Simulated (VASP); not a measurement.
# Hg (I-42d) in VASP: further runs

The runs below take Hg through single point, relaxation of cell and atoms, with PBEsol.

Everything below comes from runs of VASP 6.6.1. Logs are shortened: lines on timing, memory, paths and dates and some standing lists are left out, and cuts for length are marked.

### Step 1. The cell of the first run

The typed cell holds 4 atoms: a = 5.047 Å, b = 5.047 Å, c = 5.047 Å, α = 116.34°, β = 116.34°, γ = 96.46°.

### Step 2. Single point, PBEsol

The input, INCAR:

```
SYSTEM = Hg
PREC = Accurate
ENCUT = 520
EDIFF = 1E-7
ISMEAR = 0
SIGMA = 0.1
LREAL = .FALSE.
LASPH = .TRUE.
NELM = 100
ALGO = Fast
ISIF = 2
LWAVE = .FALSE.
LCHARG = .FALSE.
GGA = PS
NBANDS = 32
```

The input, KPOINTS:

```
regular mesh
0
G
  8 8 8
  0 0 0
```

The input, POSCAR:

```
Hg
1.0
   -2.6618310612      2.6618310612      3.3621373372
    2.6618310612     -2.6618310612      3.3621373372
    2.6618310612      2.6618310612     -3.3621373372
Hg
4
Direct
    0.8750000000      0.3751991751      1.0001991751
    0.3750000000      0.8748008249     -0.0001991751
    0.6248008249      0.6250000000      0.4998008249
    0.1251991751      0.1250000000      0.5001991751
```

Potentials or basis: VASP PAW PBE potentials, release 64 (Hg).

Run with:

```bash
> cat potpaw_PBE.64/Hg/POTCAR > POTCAR
> mpirun -np 1 vasp_std > vasp.out
```

OUTCAR:

```text
SYSTEM = Hg
   PREC = Accurate
   ENCUT = 520
   EDIFF = 1E-7
   ISMEAR = 0
   LREAL = .FALSE.
   LASPH = .TRUE.
   NELM = 100
   ISIF = 2
   GGA = PS

 ion  position               nearest neighbor table
   1  0.875  0.375  0.000-   3 3.15   4 3.15   3 3.15   4 3.15   3 3.15   4 3.15   4 3.15   3 3.15
                             2 3.36   2 3.36   2 3.76   2 3.76   2 3.77   2 3.77
   2  0.375  0.875  1.000-   3 3.15   4 3.15   3 3.15   4 3.15   4 3.15   3 3.15   4 3.15   3 3.15
                             1 3.36   1 3.36   1 3.76   1 3.76   1 3.77   1 3.77
   3  0.625  0.625  0.500-   1 3.15   2 3.15   2 3.15   1 3.15   1 3.15   2 3.15   2 3.15   1 3.15
                             4 3.36   4 3.36   4 3.76   4 3.76   4 3.77   4 3.77
   4  0.125  0.125  0.500-   1 3.15   2 3.15   2 3.15   1 3.15   2 3.15   2 3.15   1 3.15   1 3.15
                             3 3.36   3 3.36   3 3.76   3 3.76   3 3.77   3 3.77

  LATTYP: Found a body centered tetragonal cell.
 ALAT       =     5.3236621224
 C/A-ratio  =     1.2630919318

  Lattice vectors:

 A1 = (  -2.6618310612,   2.6618310612,   3.3621373372)
 A2 = (   2.6618310612,  -2.6618310612,   3.3621373372)
 A3 = (   2.6618310612,   2.6618310612,  -3.3621373372)

Analysis of symmetry for initial positions (statically):
=====================================================================
 Subroutine PRICEL returns:
 Original cell was already a primitive cell.

 Routine SETGRP: Setting up the symmetry group for a
 body centered tetragonal supercell.

 Subroutine GETGRP returns: Found  8 space group operations
 (whereof  4 operations were pure point group operations)
 out of a pool of 16 trial point group operations.

The static configuration has the point symmetry S_4 .
 The point group associated with its full space group is D_2d.

Analysis of symmetry for dynamics (positions and initial velocities):
=====================================================================
 Subroutine PRICEL returns:
 Original cell was already a primitive cell.

 Routine SETGRP: Setting up the symmetry group for a
 body centered tetragonal supercell.

 Subroutine GETGRP returns: Found  8 space group operations
 (whereof  4 operations were pure point group operations)
 out of a pool of 16 trial point group operations.

The dynamic configuration has the point symmetry S_4 .
 The point group associated with its full space group is D_2d.

 Subroutine INISYM returns: Found  8 space group operations
 (whereof  4 operations are pure point group operations),
 and found     1 'primitive' translations

----------------------------------------------------------------------------------------

                                     Primitive cell

  volume of cell :      95.2876

  direct lattice vectors                    reciprocal lattice vectors
    -2.661831061  2.661831061  3.362137337     0.000000000  0.187840621  0.148714924
     2.661831061 -2.661831061  3.362137337     0.187840621  0.000000000  0.148714924
     2.661831061  2.661831061 -3.362137337     0.187840621  0.187840621  0.000000000

  length of vectors
     5.047242482  5.047242482  5.047242482     0.239583446  0.239583446  0.265646754

  position of ions in fractional coordinates (direct lattice)
     0.875000000  0.375199175  0.000199175
     0.375000000  0.874800825  0.999800825
     0.624800825  0.625000000  0.499800825
     0.125199175  0.125000000  0.500199175

  ion indices of the primitive-cell ions
   primitive index   ion index
                 1           1
                 2           2
                 3           3
                 4           4

----------------------------------------------------------------------------------------

 KPOINTS: regular mesh

Automatic generation of k-mesh.
 Grid dimensions read from file:
 generate k-points for:    8    8    8

 Generating k-lattice:

  Cartesian coordinates                     Fractional coordinates (reciprocal lattice)
     0.000000000  0.023480078  0.018589366     0.125000000  0.000000000 -0.000000000
     0.023480078  0.000000000  0.018589366     0.000000000  0.125000000 -0.000000000
     0.023480078  0.023480078  0.000000000     0.000000000  0.000000000  0.125000000

  Length of vectors
     0.029947931  0.029947931  0.033205844

  Shift w.r.t. Gamma in fractional coordinates (k-lattice)
     0.000000000  0.000000000  0.000000000

 Subroutine IBZKPT returns following result:
 ===========================================

 Found     59 irreducible k-points:

 Following reciprocal coordinates:
            Coordinates               Weight
  0.000000  0.000000  0.000000      1.000000
  0.125000  0.000000 -0.000000      8.000000
  0.250000  0.000000 -0.000000      8.000000
  0.375000  0.000000 -0.000000      8.000000
  0.500000  0.000000 -0.000000      4.000000
  0.125000  0.125000 -0.000000      8.000000
[... 16 lines left out ...]
  0.250000  0.125000  0.125000     16.000000
  0.375000  0.125000  0.125000      8.000000
 [... further k-points ...]
   k-points           NKPTS =     59   k-points in BZ     NKDIM =     59   number of bands    NBANDS=     32
   number of dos      NEDOS =    301   number of ions     NIONS =      4
   total plane-waves  NPLWV =  64000
   dimension x,y,z NGX =    40 NGY =   40 NGZ =   40
   dimension x,y,z NGXF=    80 NGYF=   80 NGZF=   80
   ions per type =               4
   NGX,Y,Z   is equivalent  to a cutoff of  13.18, 13.18, 13.18 a.u.
   NGXF,Y,Z  is equivalent  to a cutoff of  26.35, 26.35, 26.35 a.u.
 SYSTEM =  Hg
   PREC   = accura    normal or accurate (medium, high low for compatibility)
   ISTART =      0    job   : 0-new  1-cont  2-samecut
   ICHARG =      2    charge: 1-file 2-atom 10-const
   ISPIN  =      1    spin polarized calculation?
   LNONCOLLINEAR =      F non collinear calculations
   LSORBIT =      F    spin-orbit coupling
   LASPH  =      T    aspherical Exc in radial PAW
   ENCUT  =  520.0 eV  38.22 Ry    6.18 a.u.   9.38  9.38  9.38*2*pi/ulx,y,z
   NELM   =    100;   NELMIN=  2; NELMDL= -5     # of ELM steps
   EDIFF  = 0.1E-06   stopping-criterion for ELM
   LREAL  =      F    real-space projection
   EDIFFG = 0.1E-05   stopping-criterion for IOM
   NSW    =      0    number of steps for IOM
   IBRION =     -1    ionic relax: 0-MD 1-quasi-New 2-CG
   NFREE  =      0    steps in history (QN), initial steepest desc. (CG)
   ISIF   =      2    stress and relaxation
   ISYM   =      2    0-nonsym 1-usesym 2-fastsym
   POTIM  = 0.5000    time-step for ionic-motion
   TEBEG  =    0.0;   TEEND  =   0.0 temperature during run
   PSTRESS=    0.0 pullay stress
   NELECT =      48.0000    total number of electrons
   NUPDOWN=      -1.0000    fix difference up-down
   EMIN   =  10.00;   EMAX   =-10.00  energy-range for DOS
   EFERMI =   0.00;   METHOD = LEGACY
   ISMEAR =     0;   SIGMA  =   0.10  broadening in eV -4-tet -1-fermi 0-gaus
   EFERMI_NEDOS =   21; number of points for ismear=-14 and -15
   IALGO  =     68    algorithm
   IMIX   =      4    mixing-type and parameters
     AMIX     =   0.40;   BMIX     =  1.00
     AMIX_MAG =   1.60;   BMIX_MAG =  1.00
  volume/ion in A,a.u.               =      23.82       160.76
  Fermi-wavevector in a.u.,A,eV,Ry     =   1.302596  2.461550 23.085775  1.696757
  Thomas-Fermi vector in A             =   2.433654
   LORBIT       =      0    0 simple, 1 ext, 2 COOP (PROOUT), +10 PAW based schemes
   GGA     = PS    functional components
   LHFCALC =     F    Hartree Fock is set to
   AEXX    =    0.0000 exact exchange contribution
   IVDW    =     0    specifies the selected vdW correction
   LEPSILON=     F    determine dielectric tensor
   LRPA    =     F    only Hartree local field effects (RPA)
 non-spin polarized calculation
 RMM-DIIS sequential band-by-band and
 Gauss-broadening in eV      SIGMA  =   0.10
  energy-cutoff  :      520.00
  volume of cell :       95.29
 maximum number of plane-waves:      2584
 NGX is ok and might be reduce to    40
   NGX = 19   NGY = 19   NGZ = 19

 number of electron      48.0000005 magnetization

 Free energy of the ion-electron system (eV)
  ---------------------------------------------------
  ext. energy  EPLUGINS =         0.00000000
  ---------------------------------------------------
  free energy    TOTEN  =        -2.23655894 eV

  energy without entropy =       -2.23293673  energy(sigma->0) =       -2.23474783

 E-fermi :   2.3528     XC(G=0): -10.9975

 val. band max:        2.3484749490   @ k =   0.3750   0.0000  -0.0000
 cond. band min:       2.3773574869   @ k =  -0.3750   0.2500   0.0000
 fundamental gap:      0.0288825379
 Fermi energy:         2.3527919393

 k-point     1 :       0.0000    0.0000    0.0000
  band No.  band energies     occupation
      1      -6.5412      2.00000
      2      -5.3311      2.00000
      3      -5.2717      2.00000
      4      -4.7680      2.00000
      5      -4.6316      2.00000
      6      -4.6316      2.00000
[... 24 lines left out ...]
     31       6.2055      0.00000
     32       6.2055      0.00000

 k-point     2 :       0.1250    0.0000   -0.0000
  band No.  band energies     occupation
      1      -6.3832      2.00000
      2      -5.2711      2.00000
      3      -5.2144      2.00000
      4      -4.8779      2.00000
      5      -4.7457      2.00000
      6      -4.7310      2.00000
[... 24 lines left out ...]
     31       7.3572      0.00000
     32       8.1637      0.00000

 k-point     3 :       0.2500    0.0000   -0.0000
  band No.  band energies     occupation
      1      -5.9417      2.00000
      2      -5.1009      2.00000
      3      -5.0570      2.00000
      4      -5.0542      2.00000
      5      -4.8435      2.00000
      6      -4.7675      2.00000
[... 24 lines left out ...]
     31       8.7111      0.00000
     32      10.0262      0.00000

 k-point     4 :       0.3750    0.0000   -0.0000
  band No.  band energies     occupation
      1      -5.3386      2.00000
      2      -5.0311      2.00000
      3      -4.8845      2.00000
      4      -4.8516      2.00000
      5      -4.8290      2.00000
      6      -4.7906      2.00000
[... 654 lines left out ...]
     31       9.7230      0.00000
     32      10.8921      0.00000

 k-point    23 :       0.2500    0.1250    0.1250
  band No.  band energies     occupation
      1      -5.2169      2.00000
      2      -5.0886      2.00000
      3      -5.0806      2.00000
      4      -4.8984      2.00000
      5      -4.8886      2.00000
      6      -4.8053      2.00000
[... 24 lines left out ...]
     31      10.3861      0.00000
     32      10.9320      0.00000

 k-point    24 :       0.3750    0.1250    0.1250
  band No.  band energies     occupation
      1      -5.0866      2.00000
      2      -5.0847      2.00000
      3      -4.9287      2.00000
      4      -4.9273      2.00000
      5      -4.8716      2.00000
      6      -4.8712      2.00000
[... 24 lines left out ...]
     31      10.3931      0.00000
     32      10.3997      0.00000

 [... further k-points ...]
[... 5 lines left out ...]
  --------------------------------------------------------------------------------------
  -------------------------------------------------------------------------------------
  Total        0.2025805      0.2025805      0.2009708      0.0000000      0.0000000      0.0000000
  in kB        3.4062130      3.4062130      3.3791466      0.0000000      0.0000000      0.0000000
  external PRESSURE =       3.3971909 kB  Pullay stress =       0.0000000 kB

 VOLUME and BASIS-vectors are now :
 -----------------------------------------------------------------------------
  energy-cutoff  :      520.00
  volume of cell :       95.29
      direct lattice vectors                 reciprocal lattice vectors
    -2.661831061  2.661831061  3.362137337     0.000000000  0.187840621  0.148714924
     2.661831061 -2.661831061  3.362137337     0.187840621  0.000000000  0.148714924
     2.661831061  2.661831061 -3.362137337     0.187840621  0.187840621  0.000000000

 POSITION                                       TOTAL-FORCE (eV/Angst)
 -----------------------------------------------------------------------------------
     -1.32986      1.33092      4.20267        -0.002267     -0.000000      0.000000
      3.99169      1.33092      0.84053         0.002267     -0.000000      0.000000
      1.33092      1.32986      2.52160        -0.000000      0.002267      0.000000
      1.33092      1.33198     -0.84053        -0.000000     -0.002267      0.000000
 -----------------------------------------------------------------------------------
    total drift:                               -0.000000     -0.000000      0.000000

  FREE ENERGIE OF THE ION-ELECTRON SYSTEM (eV)
  ---------------------------------------------------
  free  energy   TOTEN  =        -2.2365589420 eV

  energy  without entropy=       -2.2329367254  energy(sigma->0) =       -2.23474783
```

Wall time 76 s (1 thread of Intel Xeon 6975P-C (Granite Rapids), shared host); peak memory 0.31 GiB.

What came out:

```
Free energy            : -2.2366 eV
Pressure               : 0.3 GPa
Band gap on the k mesh : zero (bands 24 and 25 overlap by 4.52 eV)
```

Forces in eV/Å, atoms in the order of the input:
```
Hg  -0.002  0.000  0.000
Hg   0.002  0.000  0.000
Hg   0.000  0.002  0.000
Hg   0.000 -0.002  0.000
```

Caveat: the PAW data sets were made with another functional, which shifts forces and pressure a little; spin-orbit coupling is left out, which moves the levels of the heavy elements.

### Step 3. Relaxation of cell and atoms, PBEsol

This run uses another cell than the first one, of 23.19 Å³/atom.

The input, INCAR:

```
SYSTEM = Hg
ALGO = Fast
EDIFF = 1E-6
EDIFFG = -0.005
ENCUT = 600
GGA = PS
IBRION = 2
ISIF = 3
ISMEAR = 0
LASPH = .TRUE.
LCHARG = .FALSE.
LREAL = .FALSE.
LWAVE = .FALSE.
NELM = 100
NSW = 100
PREC = Accurate
SIGMA = 0.1
```

The input, KPOINTS:

```
k-points
0
G
  8 8 8
  0 0 0
```

The input, POSCAR:

```
Hg
1.0
   -2.8314899932      2.8314899932      2.8925386080
    2.8314899932     -2.8314899932      2.8925386080
    2.8314899932      2.8314899932     -2.8925386080
Hg
4
Direct
    0.8750000000      0.3749308310      0.9999308310
    0.3750000000      0.8750691690      0.0000691690
    0.6250691690      0.6250000000      0.5000691690
    0.1249308310      0.1250000000      0.4999308310
```

Potentials or basis: VASP PAW PBE potentials, release 64 (Hg).

Run with:

```bash
> cat potpaw_PBE.64/Hg/POTCAR > POTCAR
> mpirun -np 1 vasp_std > vasp.out
```

Wall time 17 min (1 thread of Intel Xeon 6975P-C (Granite Rapids), shared host); peak memory 0.34 GiB.

The run converged. Its results:

```
Free energy                           : -2.2332 eV
Relaxed volume                        : 24.12 Å³/atom
Relaxed cell                          : a = 5.066 Å, b = 5.066 Å, c = 5.066 Å, α = 116.25°, β = 116.25°, γ = 96.63°
Space group after relaxing (to 0.1 Å) : I4/mmm (No. 139)
Energy gained by relaxing             : 13.0 meV/atom
Ionic steps                           : 27
Pressure after relaxing               : 0.0 GPa
Band gap on the k mesh                : zero (bands 24 and 25 overlap by 4.37 eV)
```

The path:
| step | energy change (eV) | largest force (eV/Å) | pressure (GPa) | volume (Å³) |
| --- | --- | --- | --- | --- |
| 1 | 0.0000 | 0.0004 | 0.62 | 92.76 |
| 2 | -0.0037 | 0.0004 | 0.07 | 93.97 |
| 3 | -0.0040 | 0.0004 | -0.06 | 94.36 |
| 4 | -0.0038 | 0.0004 | -0.34 | 95.14 |
| 5 | -0.0041 | 0.0004 | -0.15 | 94.61 |
| 6 | -0.0059 | 0.0004 | -0.12 | 94.63 |
| 7 | -0.0121 | 0.0004 | 0.02 | 94.68 |
| 8 | -0.0189 | 0.0002 | 0.12 | 94.71 |
| 9 | -0.0191 | 0.0001 | 0.17 | 94.71 |
| 10 | -0.0199 | 0.0001 | 0.31 | 94.70 |
| 11 | -0.0246 | 0.0001 | 0.47 | 94.67 |
| 12 | -0.0358 | 0.0003 | 0.59 | 94.55 |
| 13 | -0.0458 | 0.0010 | 0.93 | 94.09 |
| 14 | -0.0423 | 0.0013 | 1.05 | 93.80 |
| 15 | -0.0455 | 0.0011 | 0.92 | 94.00 |
| 16 | -0.0466 | 0.0012 | 0.84 | 94.22 |
| 17 | -0.0469 | 0.0012 | 0.81 | 94.34 |
| 18 | -0.0473 | 0.0012 | 0.68 | 94.59 |
| 19 | -0.0474 | 0.0012 | 0.66 | 94.68 |
| 20 | -0.0482 | 0.0011 | 0.63 | 94.84 |
| 21 | -0.0503 | 0.0010 | 0.35 | 95.32 |
| 22 | -0.0521 | 0.0008 | -0.02 | 96.27 |
| 23 | -0.0521 | 0.0008 | 0.02 | 96.39 |
| 24 | -0.0521 | 0.0008 | -0.09 | 96.61 |
| 25 | -0.0521 | 0.0008 | -0.04 | 96.54 |
| 26 | -0.0521 | 0.0007 | -0.05 | 96.52 |
| 27 | -0.0522 | 0.0005 | 0.00 | 96.47 |

Final structure:
```
CELL_PARAMETERS angstrom
-2.67542 2.67542 3.36923
2.67542 -2.67542 3.36923
2.67542 2.67542 -3.36923
ATOMIC_POSITIONS crystal
Hg 0.87500 0.37506 0.00006
Hg 0.37500 0.87494 0.99994
Hg 0.62494 0.62500 0.49994
Hg 0.12506 0.12500 0.50006
```

Levels at points of the mesh, in eV from the Fermi level:
| k point | band 22 | band 23 | band 24 | band 25 | band 26 | band 27 |
| --- | --- | --- | --- | --- | --- | --- |
| (0.00, 0.00, 0.00) | -0.53 | -0.53 | 2.85 | 3.02 | 3.02 | 3.07 |
| (0.50, 0.00, 0.00) | -5.05 | -0.44 | -0.44 | 2.00 | 2.00 | 2.97 |
| (0.50, 0.50, 0.00) | -4.99 | -1.04 | -1.04 | -0.85 | -0.85 | 7.49 |
| (0.50, 0.50, 0.50) | -4.01 | -1.68 | -1.68 | -1.52 | -1.52 | 6.92 |

Caveat: the PAW data sets were made with another functional, which shifts forces and pressure a little; spin-orbit coupling is left out, which moves the levels of the heavy elements.
